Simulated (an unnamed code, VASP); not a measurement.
## YIn in VASP and in the unnamed code

File INCAR:

```
PREC = Accurate ; ENCUT = 520
EDIFF = 1E-6 ; ISMEAR = 0
SIGMA = 0.15 ; LREAL = False
LASPH = True ; NELM = 80
ALGO = Fast ; ISIF = 2
LWAVE = False ; LCHARG = False
GGA = PS ; NBANDS = 19
```

KPOINTS

```
Automatic mesh
0
Gamma
  14 14 14
```

File POSCAR:

```
YIn
1.0
    3.8594334476      0.0000000000      0.0000000000
    0.0000000000      3.8594334476      0.0000000000
    0.0000000000      0.0000000000      3.6000795200
Y In
1 1
Direct
    0.5000000000      0.5000000000      0.5000000000
    0.0000000000      0.0000000000      0.0000000000
```

Input for the unnamed code:

```yaml
crystal:
  lattice:
    - [3.8594334476, 0.0, 0.0]
    - [0.0, 3.8594334476, 0.0]
    - [0.0, 0.0, 3.60007952]
  atoms:
    - { symbol: "Y", position: [0.5, 0.5, 0.5] }
    - { symbol: In, position: [0.0, 0.0, 0.0] }
basis:
  ecutwfc: 420
kpoints:
  mp_grid: { grid: [14, 14, 14] }
hamiltonian:
  xc: pbesol
scf:
  occupations: { method: gaussian, width: 0.15 }
output:
  forces: true
  stress: true
  eigenvalues: true
```

Alike in both runs: task single point; functional PBEsol; k mesh 14 × 14 × 14; occupations gaussian, width 0.15 eV; no spin polarisation.

|  | VASP | unnamed code |
| --- | --- | --- |
| version | VASP 6.6.1 | unnamed code |
| potentials or method | VASP PAW PBE potentials, release 64 (Y_sv, In_d), cutoff 520 eV | scalar-relativistic, plane waves, PAW |
| valence electrons in the cell | 24 | 24 |

VASP gave:

```
gap on the k mesh at the Fermi level (eV)                     : none
pressure (GPa)                                                : -3.0
traceless stress, the component that is largest in VASP (GPa) : 0.90
```

Q: Estimate the unnamed code's values.

A: gap on the k mesh at the Fermi level (eV): none; pressure (GPa): -2.9; traceless stress, the component that is largest in VASP (GPa): 0.90.

VASP's potentials were made for PBE, not for PBEsol. A gap of «none» marks a metal or a gap that the smearing closes. With one functional, cell and mesh, what is left measures potentials, basis and numerics.

How long it took:

|  | VASP | unnamed code |
| --- | --- | --- |
| wall time | not given | 6.8 s |
| run on | 1 core | 1 thread |
| processor | Intel Xeon 6975P-C | Intel Xeon 6975P-C (Granite Rapids) |
| launch command | `mpirun -np 1 vasp_std > vasp.out` | `dft run input.yaml --threads 1 --pin off --max-ram 2048MiB --backend cpu --events-out ev --progress --plain --runs-dir out` |

Each time is that of a single run on a shared host, so it is rough. A time includes anything else that the run computed. The unnamed code was a development build.
